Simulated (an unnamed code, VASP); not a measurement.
# CoSi2: VASP beside the unnamed code

One calculation is typed for both programs; each brings its own data sets. How far apart do they land? The cell is taken from a series of runs on this material, whose earlier steps may have relaxed, scaled, displaced or heated it; both programs get it as it stands.

Main program and level: unnamed code; plane waves, with VASP 6.6.1 beside it; PBEsol.

## 1. Set-up

It takes space group Immm (No. 71, orthorhombic). Conventional cell: a = 3.749 Å, b = 3.907 Å, c = 5.210 Å, α = 90.00°, β = 90.00°, γ = 90.00°. Si has 4 Co at 2.30 to 2.33 Å and 1 Si at 2.55 Å nearest. Nearest to Co lie 8 Si at 2.30 to 2.33 Å. Farther neighbours are not listed.

Structure file:

```cif
data_structure
_symmetry_space_group_name_H-M 'P 1'
_symmetry_Int_Tables_number 1
_cell_length_a 3.7568
_cell_length_b 3.7568
_cell_length_c 3.9068
_cell_angle_alpha 58.670
_cell_angle_beta 58.670
_cell_angle_gamma 59.855
_cell_volume 38.15
loop_
_atom_site_label
_atom_site_type_symbol
_atom_site_fract_x
_atom_site_fract_y
_atom_site_fract_z
_atom_site_occupancy
Si1 Si 0.24514 0.24514 0.25486 1
Si2 Si 0.75486 0.75486 0.74514 1
Co3 Co 0.00000 0.00000 0.00000 1
```

## 2. The unnamed code: zone-centre phonons, PBEsol

The unnamed code runs on its PAW soft_1 files.

Second derivatives magnify differences that forces hide, and they need a tight electronic threshold.

input.yaml

```yaml
crystal:
  lattice:
    - [0.0559275795, 2.7065984443, 2.6048047369]
    - [2.7065984443, 0.0559275795, 2.6048047369]
    - [2.7625260238, 2.7625260238, 0.0]
  atoms:
    - { symbol: Si, position: [0.2451394168, 0.2451394168, 0.2548605832] }
    - { symbol: Si, position: [0.7548605832, 0.7548605832, 0.7451394168] }
    - { symbol: Co, position: [0.0, 0.0, 0.0] }
kpoints:
  mp_grid: { grid: [16, 16, 16] }
hamiltonian:
  xc: pbesol
  pseudopotentials: { kind: paw, paw: { folder: soft_1 }, xc_functional: pbe }
scf:
  occupations: { method: methfessel_paxton, width: 0.2 }
output:
  eigenvalues: true
phonons:
  method: dfpt
```

The run is started by

```
dft run input.yaml --threads 4 --pin off --max-ram 10240MiB --backend cpu --events-out ev --progress --plain --runs-dir out
```

Numbers of over 12 decimals in the logs are rounded to 6 here.

The log of the run:

```text
zone centre: on kpoints.mp_grid the ground state, and the responses unless they are solved on pairs of k-points, stand on 1098 of the mesh's 4096 k-points, reduced under 2 symmetry operations, with k and −k counted as one. Each operation leaves every solved displacement unchanged or reverses it
Engine: dft, x86_64-unknown-linux-gnu
Pseudopotentials: kind: paw
Pseudopotential: Si, paw, valence charge 4, recommended cutoff 420 eV (normal), soft_1/Si.paw
Pseudopotential: Co, paw, valence charge 17, recommended cutoff 420 eV (normal), soft_1/Co.paw
Functional definition: PBEsol
  exchange = pbesol_x
  correlation = pbesol_c
Crystal: 3 atoms, lattice volume = 38.148 Å³
Basis set: ecut = 420 eV, 753 PW (Γ), exchange–correlation on 54×54×54 points (8 copies of the dense FFT grid, shifted against one another)
Bands: 17, of which v1, the nominal top of the filled ones, is band 13 counted from 1 (12 counted from 0)
Symmetry: 8 space group operations
k-points: 1098 of 4096 (irreducible under 2 space group operations, time reversal used)
Non-local potential: Si, projectors of the file, l = 0: 2, l = 1: 2, l = 2: 1
Non-local potential: Co, projectors of the file, l = 0: 3, l = 1: 2, l = 2: 3, l = 3: 1
PAW form: soft (Blöchl's): semilocal exchange-correlation on the pseudo side does not see the compensation charge
PAW frozen core: Si, regenerated for the run's functional, and the local potential with it (the file was generated under x = pbe(κ = 0.804, μ = 0.219515), c = pbe(β = 0.066725))
PAW frozen core: Co, regenerated for the run's functional, and the local potential with it (the file was generated under x = pbe(κ = 0.804, μ = 0.219515), c = pbe(β = 0.066725))
PAW one-centre angular grid: Si, 110 points (default); XC on 64 Gauss nodes
PAW one-centre angular grid: Co, 590 points (default); XC on 64 Gauss nodes
Initial density: superposition of atomic densities (chi_scale 0.1, normalization cell, long waves kept (reshape's long-wave potential 0.00 eV rms))
Initial wavefunctions: pseudopotential atomic-orbital guess
Functional: x = pbesol(κ = 0.804, μ = 0.123457), c = pbesol(β = 0.046)
SCF iter   1: F=—  HF=-6338.928417 eV  |F-HF|=—  |Δ(HF+E_count)|=         —  Δρ=1.40e-1  dr2=8.30e0  ethr=3.10e-3  ⟨swp⟩=5.2  Hψ=95277  notcnv=0
preconditioner: auto → Kerker (q_TF=auto, 2.543 Å⁻¹)  [metal: Δε(μ)=0.015 eV  Ē_g=8.766 eV  σ=0.200 eV  W_gap=0.07  n_scr=14 (ndim 8)  ℏωp=24.8 eV  f_vac=0.000  D(μ)=0.87/eV (n_scr^D=4)]
SCF iter   2: F=—  HF=-6338.172921 eV  |F-HF|=—  |Δ(HF+E_count)|=   7.55e-1  S|Δr|=    0.00e0  Δρ=5.91e-2  dr2=2.08e0  ethr=3.10e-3  ⟨swp⟩=2.6  Hψ=38182  notcnv=0  defer=182
SCF iter   3: F=—  HF=-6337.709788 eV  |F-HF|=—  |Δ(HF+E_count)|=   4.63e-1  S|Δr|=    0.00e0  Δρ=2.06e-2  dr2=2.30e-1  ethr=3.10e-3  ⟨swp⟩=2.1  Hψ=32429  notcnv=0  defer=182
SCF iter   4: F=—  HF=-6337.682143 eV  |F-HF|=—  |Δ(HF+E_count)|=   2.76e-2  S|Δr|=    0.00e0  Δρ=9.59e-3  dr2=2.55e-2  ethr=9.20e-4  ⟨swp⟩=1.1  Hψ=27486  notcnv=0  defer=170
SCF iter   5: F=—  HF=-6337.681190 eV  |F-HF|=—  |Δ(HF+E_count)|=   9.53e-4  S|Δr|=    0.00e0  Δρ=3.37e-3  dr2=5.55e-3  ethr=1.02e-4  ⟨swp⟩=1.1  Hψ=19095  notcnv=0  defer=160
SCF iter   6: F=—  HF=-6337.680448 eV  |F-HF|=—  |Δ(HF+E_count)|=   7.42e-4  S|Δr|=    0.00e0  Δρ=8.13e-4  dr2=4.35e-4  ethr=2.22e-5  ⟨swp⟩=1.0  Hψ=18655  notcnv=0  defer=160
SCF iter   7: F=—  HF=-6337.680444 eV  |F-HF|=—  |Δ(HF+E_count)|=   3.82e-6  S|Δr|=    0.00e0  Δρ=1.52e-4  dr2=1.36e-5  ethr=1.74e-6  ⟨swp⟩=2.2  Hψ=27505  notcnv=0  defer=160
SCF iter   8: F=—  HF=-6337.680444 eV  |F-HF|=—  |Δ(HF+E_count)|=   7.14e-8  S|Δr|=    0.00e0  Δρ=2.23e-5  dr2=1.96e-7  ethr=5.43e-8  ⟨swp⟩=2.1  Hψ=23614  notcnv=0  defer=160
SCF iter   9: F=—  HF=-6337.680444 eV  |F-HF|=—  |Δ(HF+E_count)|=   1.79e-8  S|Δr|=    0.00e0  Δρ=5.80e-6  dr2=1.13e-8  ethr=7.84e-10  ⟨swp⟩=2.0  Hψ=27873  notcnv=0  defer=160
SCF iter  10: F=—  HF=-6337.680444 eV  |F-HF|=—  |Δ(HF+E_count)|=  9.66e-10  S|Δr|=    0.00e0  Δρ=7.85e-7  dr2=2.30e-10  ethr=4.51e-11  ⟨swp⟩=2.3  Hψ=27929  notcnv=0  defer=160
SCF iter  11: F=-6337.680444 eV  HF=-6337.680444 eV  |F-HF|=9.09e-13  |Δ(HF+E_count)|=  2.00e-11  S|Δr|=    0.00e0  Δρ=1.51e-7  dr2=7.89e-12  ethr=1.00e-12  ⟨swp⟩=4.7  Hψ=95155  notcnv=0
SCF 1 converged in 11 iterations: F = -6337.680444 eV  dr2 = 7.89e-12
  greatest PAW one-centre occupation: 1.000 electrons in one spin orbital (limit 2), on the Co atom at site 2 (counted from 0), in its partial waves of l = 1
DFPT response loops at Γ: preconditioner auto → Kerker (q_TF=auto, 2.543 Å⁻¹) (partly filled bands, converged f_vac=0.000); β = 1.00, the filter's whole step (`scf.mixing.beta` (0.50) is not read by the response loops under this deck's `scf.mixing.preconditioner`; to damp them name `kerker` or `kerker_dos`, under which they read `scf.mixing.beta`, and type it under 1.00, their step now; both keys bind the ground state too); Broyden in place of MSR1
SCF converged after 11 iterations
Stability not checked: this state was not tested for a lower state beside it, because cold or Methfessel-Paxton smearing, or corrected tetrahedra, fill the levels in a way that the test cannot read (fill_not_monotonic; see scf.lower_state_search)
Free energy (F): -6337.680444 eV
Harris-Foulkes:  -6337.680444 eV  (|F-HF|=9.09e-13)
Internal energy: -6337.681779 eV  (E = F + TS)
E sigma→0 (E₀):  -6337.680778 eV
Entropy (-TS):   0.001335 eV (0.445 meV/atom)
Fermi energy:    12.863031 eV
--- Per-component energies (eV) ---
  E_band       = -283.238828
  E_kinetic    = 384.626795
  E_local      = -3902.492597  (includes V_loc(G=0)·N_el)
  E_nonlocal   = 480.865027
  E_hartree    = 1767.938503
  E_xc         = -208.262004
  E_vxc        = -220.465123  (∫ρ·V_xc dr)
  E_paw        = -2536.474106  (= ΣΔE_a)
  E_vpaw       = -561.650137  (= ΣTr[D̂ρ^β])
  E_aug_tail   = 0.000028  (compensation charges beyond the density's cutoff)
  E_ewald      = -2324.134966
  E_core_change = 0.251541  (= ΣΔE_core)
  E_smearing   = 0.001335  (= −TS)
  E_closure    = -0.000000  (closes the sum)
  Σ components = -6337.680444   (vs F -6337.680444, Δ=0.00e0)
--- Band table (eV; the first three rows and the last of 1098) ---
  k-point 0: bands = [... 9 lower, 11.0370, 13.6598, 15.7792, 15.9575, 16.3427, 16.5577, 16.6518, 16.7166]
  k-point 1: bands = [... 9 lower, 11.0181, 13.6776, 14.9331, 15.8131, 16.0274, 16.7633, 17.2360, 17.3654]
  k-point 2: bands = [... 9 lower, 10.9688, 13.3469, 14.5010, 15.3195, 15.4348, 17.2813, 17.3320, 18.0045]
  k-point 1097: bands = [... 9 lower, 10.8598, 10.9923, 11.0151, 11.5162, 14.2645, 15.7163, 21.5565, 22.3967]
--- Phonons (Γ-DFPT): 4 representative perturbations + reference, on 1098 of 4096 k-points (Σ response iterations 14) ---
  k mesh reduced under 2 symmetry operations, with k and −k counted as one. Each operation leaves every solved displacement unchanged or reverses it
  ASR residual: 8.063e-5 → 0.000e0 eV/Å²; symmetrization residual: 8.110e-7 eV/Å²
  ASR residual per site (eV/Å²): 2.36e-5 2.36e-5 8.06e-5
  Γ frequencies (cm⁻¹): 0.00 0.00 0.00 303.36 311.31 327.86 333.16 346.74 366.43
  non-analytic LO–TO correction: not included (Born effective charges unavailable; polar crystals: no LO–TO splitting at Γ)
```

Wall time 3.4 min (4 threads of Intel Xeon at 2.50GHz (Skylake/Cascade Lake), shared host); peak memory 2.2 GiB.

(Continued in part 2 of 2.)

[Lines on the potential files, build, host, timing and source positions are cut from VASP's logs without a mark.]

[Logs are printed without paths, hosts, clocks, repeated set-up lines and the standing remarks that a program may print on its own settings, such as how far it seeks lower states.]

[Hosts, paths, dates, database ids (printed as entryN), source tags and the programs' standing remarks are cut or masked in the printed files.]

[VASP runs that did not converge can be left out without a line of their own.]
